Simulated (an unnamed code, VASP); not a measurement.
## MgO: VASP beside the unnamed code

Wanted: the spread between two codes on one cell, functional and k mesh. The cell comes out of the VASP series on this material, whose earlier steps may have relaxed, scaled or displaced it; both programs get it as it stands.

Method: plane waves, with VASP 6.6.1 beside it; relaxation of cell and atoms at r2SCAN and elastic constants at r2SCAN, in the unnamed code.

### 1. The starting structure

It takes space group Fm-3m (No. 225, cubic). Conventional cell: a = 4.195 Å, b = 4.195 Å, c = 4.195 Å, α = 90.00°, β = 90.00°, γ = 90.00°. Nearest to Mg lie 6 O at 2.10 Å. O has 6 Mg at 2.10 Å nearest. Farther neighbours and most contacts between anions are not listed.

### 2. The unnamed code: relaxation of cell and atoms, r2SCAN

The unnamed code runs on its default PAW (the set named soft_2) files.

The relaxed volume is the usual yardstick between codes: its relative difference is about their pressure difference at one cell divided by the bulk modulus.

input.yaml reads:

```yaml
crystal:
  lattice:
    - [0.0, 2.0973029051, 2.0973029051]
    - [2.0973029051, 0.0, 2.0973029051]
    - [2.0973029051, 2.0973029051, 0.0]
  atoms:
    - { symbol: Mg, position: [0.0, 0.0, 0.0] }
    - { symbol: O, position: [0.5, 0.5, 0.5] }
hamiltonian:
  xc: r2scan
  pseudopotentials: { kind: paw }
kpoints:
  mp_grid: { grid: [8, 8, 8] }
scf:
  occupations: { method: gaussian, width: 0.03 }
relax:
  f_tol: 0.01
  max_steps: 60
  cell: { stress_tol: 0.05 }
output:
  forces: true
  stress: true
  write_density: true
  write_potential: true
  elf: true
  volumetric_format: npy
```

Launch:

```console
$ dft run input.yaml --threads 4 --pin off --max-ram 9216MiB --backend cpu --events-out ev --progress --plain --runs-dir out
```

Numbers of over 12 decimals in the logs are rounded to 6 here.

What it wrote:

```text
Engine: dft, aarch64-unknown-linux-gnu
Pseudopotentials: kind: paw
Pseudopotential: Mg, paw, valence charge 10, recommended cutoff 500 eV (meta_gga), Mg.paw
Pseudopotential: O, paw, valence charge 6, recommended cutoff 500 eV (meta_gga), O.paw
Functional definition: r2SCAN
  parameter k0 = 0.174
  parameter k1 = 0.065
  parameter a1 = 4.9479
  exchange = r2scan_x(k0 = k0, k1 = k1, a1 = a1)
  correlation = r2scan_c
Crystal: 2 atoms, lattice volume = 18.451 Å³
Basis set: ecut = 500 eV, 459 PW (Γ), exchange–correlation on 96×96×96 points (64 copies of the dense FFT grid, shifted against one another)
Bands: 12, of which v1, the nominal top of the filled ones, is band 8 counted from 1 (7 counted from 0)
Symmetry: 48 space group operations
Space group: Fm-3m (ITA 225), of the structure as read, at distance tolerance 2.6e-5 Å
k-points: 29 of 512
Non-local potential: Mg, projectors of the file, l = 0: 3, l = 1: 2, l = 2: 1
Non-local potential: O, projectors of the file, l = 0: 2, l = 1: 2, l = 2: 1
PAW form: soft (Blöchl's): semilocal exchange-correlation on the pseudo side does not see the compensation charge
PAW frozen core: Mg, regenerated for the run's functional (the file was generated under x = pbe(κ = 0.804, μ = 0.219515), c = pbe(β = 0.066725))
PAW frozen core: O, regenerated for the run's functional (the file was generated under x = pbe(κ = 0.804, μ = 0.219515), c = pbe(β = 0.066725))
PAW one-centre angular grid: Mg, 302 points (default); XC on 224 Gauss nodes
PAW one-centre angular grid: O, 302 points (default); XC on 160 Gauss nodes
Initial density: superposition of atomic densities (neutral atoms: chi_scale 0, normalization atom), corrected by the library's trained network
Initial wavefunctions: pseudopotential atomic-orbital guess
Functional: x = r2scan, c = r2scan; τ floored in thin density (d = 2e-4 eV/Å³)
SCF iter   1: F=—  HF=-2498.248958 eV  |F-HF|=—  |Δ(HF+E_count)|=         —  Δρ=9.85e-3  dr2=1.02e-2  dr2_τ=7.28e-2  ethr=1.77e-3  ⟨swp⟩=5.9  Hψ=2075  notcnv=0
preconditioner: auto → none  [insulator: Δε(μ)=5.672 eV  Ē_g=20.153 eV  σ=0.030 eV  W_gap=1.00  n_scr=8 (ndim 8)  ℏωp=24.5 eV  f_vac=0.000  D(μ)=0.00/eV (n_scr^D=0)  ε∞_Penn≈2.5]
SCF iter   2: F=—  HF=-2498.334456 eV  |F-HF|=—  |Δ(HF+E_count)|=   8.55e-2  Δρ=4.74e-3  dr2=1.61e-3  dr2_τ=2.39e-4  ethr=6.40e-5  ⟨swp⟩=2.9  Hψ=986  notcnv=0
SCF iter   3: F=—  HF=-2498.334516 eV  |F-HF|=—  |Δ(HF+E_count)|=   6.00e-5  Δρ=9.66e-4  dr2=9.14e-5  dr2_τ=1.50e-5  ethr=1.00e-5  ⟨swp⟩=3.0  Hψ=574  notcnv=0
SCF iter   4: F=—  HF=-2498.334508 eV  |F-HF|=—  |Δ(HF+E_count)|=   7.89e-6  Δρ=2.62e-4  dr2=8.30e-6  dr2_τ=1.24e-6  ethr=5.72e-7  ⟨swp⟩=2.3  Hψ=440  notcnv=0
iter 5 did not close the SCF: its close was put off for the readings that it lacked (scf_convergence_deferred on its scf_iter line)
SCF iter   5: F=-2498.334506 eV  HF=-2498.334506 eV  |F-HF|=8.65e-8  |Δ(HF+E_count)|=   2.39e-6  Δρ=2.85e-5  dr2=6.48e-8  dr2_τ=2.03e-8  ethr=5.19e-8  ⟨swp⟩=2.0  Hψ=455  notcnv=0
SCF iter   6: F=-2498.334506 eV  HF=-2498.334506 eV  |F-HF|=2.96e-10  |Δ(HF+E_count)|=   1.05e-7  Δρ=9.48e-6  dr2=3.42e-9  dr2_τ=1.28e-9  ethr=4.05e-10  ⟨swp⟩=5.1  Hψ=1757  notcnv=0
SCF 1 converged in 6 iterations: F = -2498.334506 eV  dr2 = 3.42e-9
  greatest PAW one-centre occupation: 1.000 electrons in one spin orbital (limit 2), on the Mg atom at site 0 (counted from 0), in its partial waves of l = 0
relax step   1: F+E_penalty+E_count = -2498.33450595 eV  Δ(F+E_penalty+E_count) = +0.000e0 eV  max|allowed force component| = 1.119e-29 eV/Å  Δτ_max = 0.0000 Å  P = +1.190 GPa  Ω = 18.451 Å³  (6 SCF iters, dr2 threshold 1.00e-7 eV, accepted)
[...]
relax step   2: F+E_penalty+E_count = -2498.33480181 eV  Δ(F+E_penalty+E_count) = -2.959e-4 eV  max|allowed force component| = 7.954e-30 eV/Å  Δτ_max = 0.0000 Å  P = +0.678 GPa  Ω = 18.506 Å³  energy of the carried Pulay correction = -2.768e-5 eV  (4 SCF iters, dr2 threshold 2.00e-7 eV, accepted)
[...]
relax step   3: F+E_penalty+E_count = -2498.33492362 eV  Δ(F+E_penalty+E_count) = -1.218e-4 eV  max|allowed force component| = 5.193e-30 eV/Å  Δτ_max = 0.0000 Å  P = +0.008 GPa  Ω = 18.580 Å³  energy of the carried Pulay correction = -6.450e-5 eV  (4 SCF iters, dr2 threshold 2.00e-7 eV, accepted)
[...]
relax step   4: F+E_penalty+E_count = -2498.33498464 eV  Δ(F+E_penalty+E_count) = -6.102e-5 eV  max|allowed force component| = 1.854e-29 eV/Å  Δτ_max = 0.0000 Å  P = +0.006 GPa  Ω = 18.580 Å³  stress off target by 5.62e-3 GPa  SCF on the basis re-selected at this cell (its energy is not comparable with the rows above)  (5 SCF iters)
basis re-selected at this cell: Δ(F+E_penalty+E_count) = -6.102e-5 eV, ΔP = -0.002 GPa vs the last step (what re-selecting the basis moved, of the pressure what is left beyond the Pulay correction that the steps carried, after the strain that the cell walked since its last selection, with what the two solves' SCF thresholds leave and, on support functions, any second-order correction that the steps lacked; it is no m [...]
SCF converged after 5 iterations
Free energy (F): -2498.334985 eV
Harris-Foulkes:  -2498.334985 eV  (|F-HF|=4.55e-12)
Internal energy: -2498.334985 eV  (E = F + TS)
E sigma→0 (E₀):  -2498.334985 eV
Fermi energy:    10.627674 eV
--- Per-component energies (eV) ---
  E_band       = -311.241030
  E_kinetic    = 256.746735
  E_local      = -1601.564697  (includes V_loc(G=0)·N_el)
  E_nonlocal   = 142.538317
  E_hartree    = 554.993472
  E_xc         = -103.293441
  E_vxc        = -149.070252  (∫ρ·V_xc dr)
  E_paw        = -455.984077  (= ΣΔE_a)
  E_vpaw       = -79.516145  (= ΣTr[D̂ρ^β])
  E_aug_tail   = 0.001032  (compensation charges beyond the density's cutoff)
  E_vtau       = 9.637027  (kinetic-family band-sum trace: ∫τ·v_τ [+ j·A + Jᵃ·Aᵃ] dr)
  E_ewald      = -1291.714176
  E_core_change = -0.058149  (= ΣΔE_core)
  E_smearing   = -0.000000  (= −TS)
  E_closure    = 0.000000  (closes the sum)
  Σ components = -2498.334985   (vs F -2498.334985, Δ=0.00e0)
--- Forces (eV/Å), atoms counted from 1 ---
  atom   1  Mg    -0.00000000     0.00000000     0.00000000
  atom   2  O      0.00000000    -0.00000000     0.00000000
  max |Σ_I F_I| component: 3.04e-29 eV/Å
--- Stress (GPa, compression-positive) ---
        0.005616      -0.000000      -0.000000
       -0.000000       0.005616      -0.000000
       -0.000000      -0.000000       0.005616
  P = ⅓ Tr σ = 0.0056 GPa (0.056 kbar)
--- Band table (eV; the first three rows and the last of 29) ---
  k-point 0: bands = [... 4 lower, -10.4455, 7.7854, 7.7854, 7.7854, 13.4698, 24.6419, 24.6419, 24.6419]
  k-point 1: bands = [... 4 lower, -10.2776, 6.8599, 7.6784, 7.6784, 14.3679, 22.9775, 25.0247, 25.0247]
  k-point 2: bands = [... 4 lower, -9.8445, 5.1455, 7.4316, 7.4316, 15.8443, 21.4622, 25.5972, 25.5972]
  k-point 28: bands = [... 4 lower, -8.8690, 4.8233, 4.8233, 6.0043, 20.5276, 20.5276, 21.2585, 24.5545]
--- Relaxed structure (3 steps of the walk, 3 accepted, 1 SCFs on fresh bases) ---
  F+E_penalty+E_count = -2498.33498464 eV   max|allowed force component| = 1.854e-29 eV/Å   (the final SCF, on the basis selected at the relaxed cell)
  cell:  # Å, volume = 18.5804 Å³
    - [0, 2.102204, 2.102204]
    - [2.102204, 0, 2.102204]
    - [2.102204, 2.102204, 0]
  atoms:
    - { symbol: Mg, position: [0, 0, 0] }
    - { symbol: O, position: [0.500000, 0.500000, 0.500000] }
```

Run time: 2.1 s. Hardware: 4 threads of Arm Neoverse V2, shared host; peak memory 0.32 GiB; 5.5 s of CPU time.

### 3. VASP: relaxation of cell and atoms, r2SCAN

The same cell, functional, mesh and smearing now go to VASP, with its own data sets and cutoff.

Lines of VASP's logs that name or quote its potential files are left out.

INCAR reads:

```
SYSTEM = MgO
PREC = Accurate
ENCUT = 520
EDIFF = 1E-06
NELM = 100
ISMEAR = 0
SIGMA = 0.03
LREAL = .FALSE.
ALGO = Normal
METAGGA = R2SCAN
LASPH = .TRUE.
NBANDS = 10
LORBIT = 11
LWAVE = .FALSE.
LCHARG = .FALSE.
KPAR = 4
IBRION = 2
NSW = 50
ISIF = 3
EDIFFG = -0.006
```

POSCAR reads:

```
MgO
1.0
    0.0000000000      2.0973029051      2.0973029051
    2.0973029051      0.0000000000      2.0973029051
    2.0973029051      2.0973029051      0.0000000000
Mg O
1 1
Direct
    0.0000000000      0.0000000000      0.0000000000
    0.5000000000      0.5000000000      0.5000000000
```

KPOINTS reads:

```
Automatic mesh
0
Gamma
8 8 8
0 0 0
```

PAW data sets: Mg and O (PBE family, release 64).

Launch:

```console
$ mpirun -np 4 vasp_std
```

What it wrote:

```text
[banner, memory and clock lines left out]
running    4 mpi-ranks, on    1 nodes
 distrk:  each k-point on    1 cores,    4 groups
 distr:  one band on    1 cores,    1 groups

 POSCAR found type information on POSCAR MgO
 POSCAR found :  2 types and       2 ions
|                                                                             |
|               ----> ADVICE to this user running VASP <----                  |
|                                                                             |
|     You enforced a specific xc type in the INCAR file but a different       |
|     [... a line on the potential file left out ...]
|     I HOPE YOU KNOW WHAT YOU ARE DOING!                                     |
|                                                                             |

 LDA part: xc-table for (None), standard interpolation
 POSCAR, INCAR and KPOINTS ok, starting setup
 FFT: planning ... GRIDC
 FFT: planning ... GRID_SOFT
 FFT: planning ... GRID
 WAVECAR not read
 entering main loop
       N       E                     dE             d eps       ncg     rms          rms(c)
DAV:   1     0.866010421839E+01    0.86601E+01   -0.48525E+03   692   0.736E+02
DAV:   2    -0.192802396192E+02   -0.27940E+02   -0.27316E+02   654   0.150E+02
DAV:   3    -0.198377297825E+02   -0.55749E+00   -0.55705E+00   672   0.188E+01
DAV:   4    -0.198391683826E+02   -0.14386E-02   -0.14386E-02   640   0.108E+00
DAV:   5    -0.198391736267E+02   -0.52442E-05   -0.52441E-05   664   0.657E-02    0.683E+00
DAV:   6    -0.160847774278E+02    0.37544E+01   -0.56360E+00   596   0.140E+01    0.195E+00
DAV:   7    -0.161521187254E+02   -0.67341E-01   -0.22857E-01   630   0.372E+00    0.143E+00
DAV:   8    -0.161641544734E+02   -0.12036E-01   -0.55759E-02   580   0.255E+00    0.478E-01
DAV:   9    -0.161614031315E+02    0.27513E-02   -0.87653E-03   608   0.671E-01    0.131E-01
DAV:  10    -0.161613481820E+02    0.54950E-04   -0.93876E-04   636   0.236E-01    0.211E-02
DAV:  11    -0.161613653921E+02   -0.17210E-04   -0.80421E-06   630   0.302E-02    0.619E-03
DAV:  12    -0.161613666035E+02   -0.12113E-05   -0.37956E-07   334   0.488E-03    0.312E-03
DAV:  13    -0.161613664641E+02    0.13937E-06   -0.75979E-07   324   0.649E-03
   1 F= -.16161366E+02 E0= -.16161366E+02  d E =-.161614E+02
 curvature:   0.00 expect dE= 0.000E+00 dE for cont linesearch  0.000E+00
 trial: gam= 0.00000 g(F)=  0.151E-60 g(S)=  0.127E-05 ort = 0.000E+00 (trialstep = 0.100E+01)
 search vector abs. value=  0.128E-05
 reached required accuracy - stopping structural energy minimisation
```

Parts of OUTCAR (step 3):

```text
ion  position               nearest neighbor table
   1  0.000  0.000  0.000-   2 2.10   2 2.10   2 2.10   2 2.10   2 2.10   2 2.10
   2  0.500  0.500  0.500-   1 2.10   1 2.10   1 2.10   1 2.10   1 2.10   1 2.10

  LATTYP: Found a face centered cubic cell.
 ALAT       =     4.1946058102

 Subroutine GETGRP returns: Found 48 space group operations
 (whereof 48 operations were pure point group operations)

The static configuration has the point symmetry O_h .

 Found     29 irreducible k-points:

   k-points           NKPTS =     29   k-points in BZ     NKDIM =     29   number of bands    NBANDS=     10

   dimension x,y,z NGX =    24 NGY =   24 NGZ =   24
   dimension x,y,z NGXF=    48 NGYF=   48 NGZF=   48

   ENCUT  =  520.0 eV  38.22 Ry    6.18 a.u.   5.51  5.51  5.51*2*pi/ulx,y,z

   NELECT =       8.0000    total number of electrons

 k-points in reciprocal lattice and weights: Automatic mesh
   0.00000000  0.00000000  0.00000000       0.002
   0.12500000  0.00000000  0.00000000       0.016
   0.25000000  0.00000000  0.00000000       0.016
   0.37500000  0.00000000  0.00000000       0.016
   0.50000000  0.00000000  0.00000000       0.008
   0.12500000  0.12500000  0.00000000       0.012
   0.25000000  0.12500000  0.00000000       0.047
   0.37500000  0.12500000  0.00000000       0.047
   0.50000000  0.12500000  0.00000000       0.047
[...]
-0.37500000  0.50000000  0.12500000       0.023
  -0.25000000  0.50000000  0.25000000       0.012

 average (electrostatic) potential at core
       1 -38.1551       2 -73.1944

 E-fermi :   3.1118

 k-point     1 :       0.0000    0.0000    0.0000
  band No.  band energies     occupation
      1     -15.3968      2.00000
      2       2.8678      2.00000
      3       2.8678      2.00000
      4       2.8678      2.00000
      5       8.5989      0.00000
      6      19.7747      0.00000
      7      19.7747      0.00000
      8      19.7747      0.00000
      9      23.9559      0.00000
    ...

 k-point     2 :       0.1250    0.0000    0.0000
  band No.  band energies     occupation
      1     -15.2327      2.00000
      2       1.9357      2.00000
      3       2.7597      2.00000
      4       2.7597      2.00000
      5       9.4994      0.00000
      6      18.0987      0.00000
      7      20.1604      0.00000
      8      20.1604      0.00000
      9      24.7974      0.00000
    ...

 k-point     3 :       0.2500    0.0000    0.0000
  band No.  band energies     occupation
      1     -14.8083      2.00000
      2       0.2068      2.00000
      3       2.5101      2.00000
      4       2.5101      2.00000
      5      10.9728      0.00000
      6      16.5841      0.00000
      7      20.7220      0.00000
      8      20.7220      0.00000
      9      24.4120      0.00000
    ...

  Total        0.0041974      0.0041974      0.0041974      0.0000000      0.0000000     -0.0000000
  in kB        0.3644832      0.3644832      0.3644832      0.0000000      0.0000000     -0.0000000
  external PRESSURE =       0.3644832 kB  Pullay stress =       0.0000000 kB

  energy-cutoff  :      520.00
  volume of cell :       18.45
      direct lattice vectors                 reciprocal lattice vectors
     0.000000000  2.097302905  2.097302905    -0.238401424  0.238401424  0.238401424
     2.097302905  0.000000000  2.097302905     0.238401424 -0.238401424  0.238401424
     2.097302905  2.097302905  0.000000000     0.238401424  0.238401424 -0.238401424

 POSITION                                       TOTAL-FORCE (eV/Angst)
 -----------------------------------------------------------------------------------
      0.00000      0.00000      0.00000         0.000000     -0.000000     -0.000000
      2.09730      2.09730      2.09730        -0.000000      0.000000      0.000000
 -----------------------------------------------------------------------------------
    total drift:                               -0.000000     -0.000000      0.000000

  FREE ENERGIE OF THE ION-ELECTRON SYSTEM (eV)
  ---------------------------------------------------
  free  energy   TOTEN  =       -16.1613664641 eV

  energy  without entropy=      -16.1613664641  energy(sigma->0) =      -16.16136646

 reached required accuracy - stopping structural energy minimisation

 total charge
# of ion       s       p       d       tot
------------------------------------------
    1        0.141   0.178   0.076   0.395
    2        1.545   3.595   0.000   5.140
--------------------------------------------------
tot          1.687   3.773   0.076   5.536

[... 3 further parts left out ...]
```

### 4. Comparison

Known differences besides the PAW data sets themselves: VASP keeps PBE cores, the unnamed code makes them for the functional; both relaxations stop at a tolerance, which leaves soft axes loose, and VASP keeps its plane-wave basis; the data sets hold 16 valence electrons in the unnamed code (default PAW (the set named soft_2) files) and 8 in VASP; the cutoff is 500 eV in the unnamed code and 520 eV in VASP; the unnamed code adds a Pulay correction to the stress that steers its cell, VASP none. Total energies have different zeros and are not compared.

The two programs side by side:

| quantity | unnamed code | VASP | difference |
| --- | --- | --- | --- |
| volume (Å³) | 18.58 | 18.45 | +0.70 % |
| edge a after relaxation, in the typed setting (Å) | 2.973 | 2.966 | +0.24 % |

The walks stopped with 0.01 GPa left in the unnamed code and 0.04 GPa in VASP; each walk ends within a tolerance, so the volume difference is uncertain by about these residues over the bulk modulus, most in soft cells.

(Continued in part 2 of 2.)

[Lines on the potential files, build, host, timing and source positions are cut from VASP's logs without a mark.]

[Logs are printed without paths, hosts, clocks, repeated set-up lines and the standing remarks that a program may print on its own settings, such as how far it seeks lower states.]

[Hosts, paths, dates, database ids (printed as entryN), source tags and the programs' standing remarks are cut or masked in the printed files.]
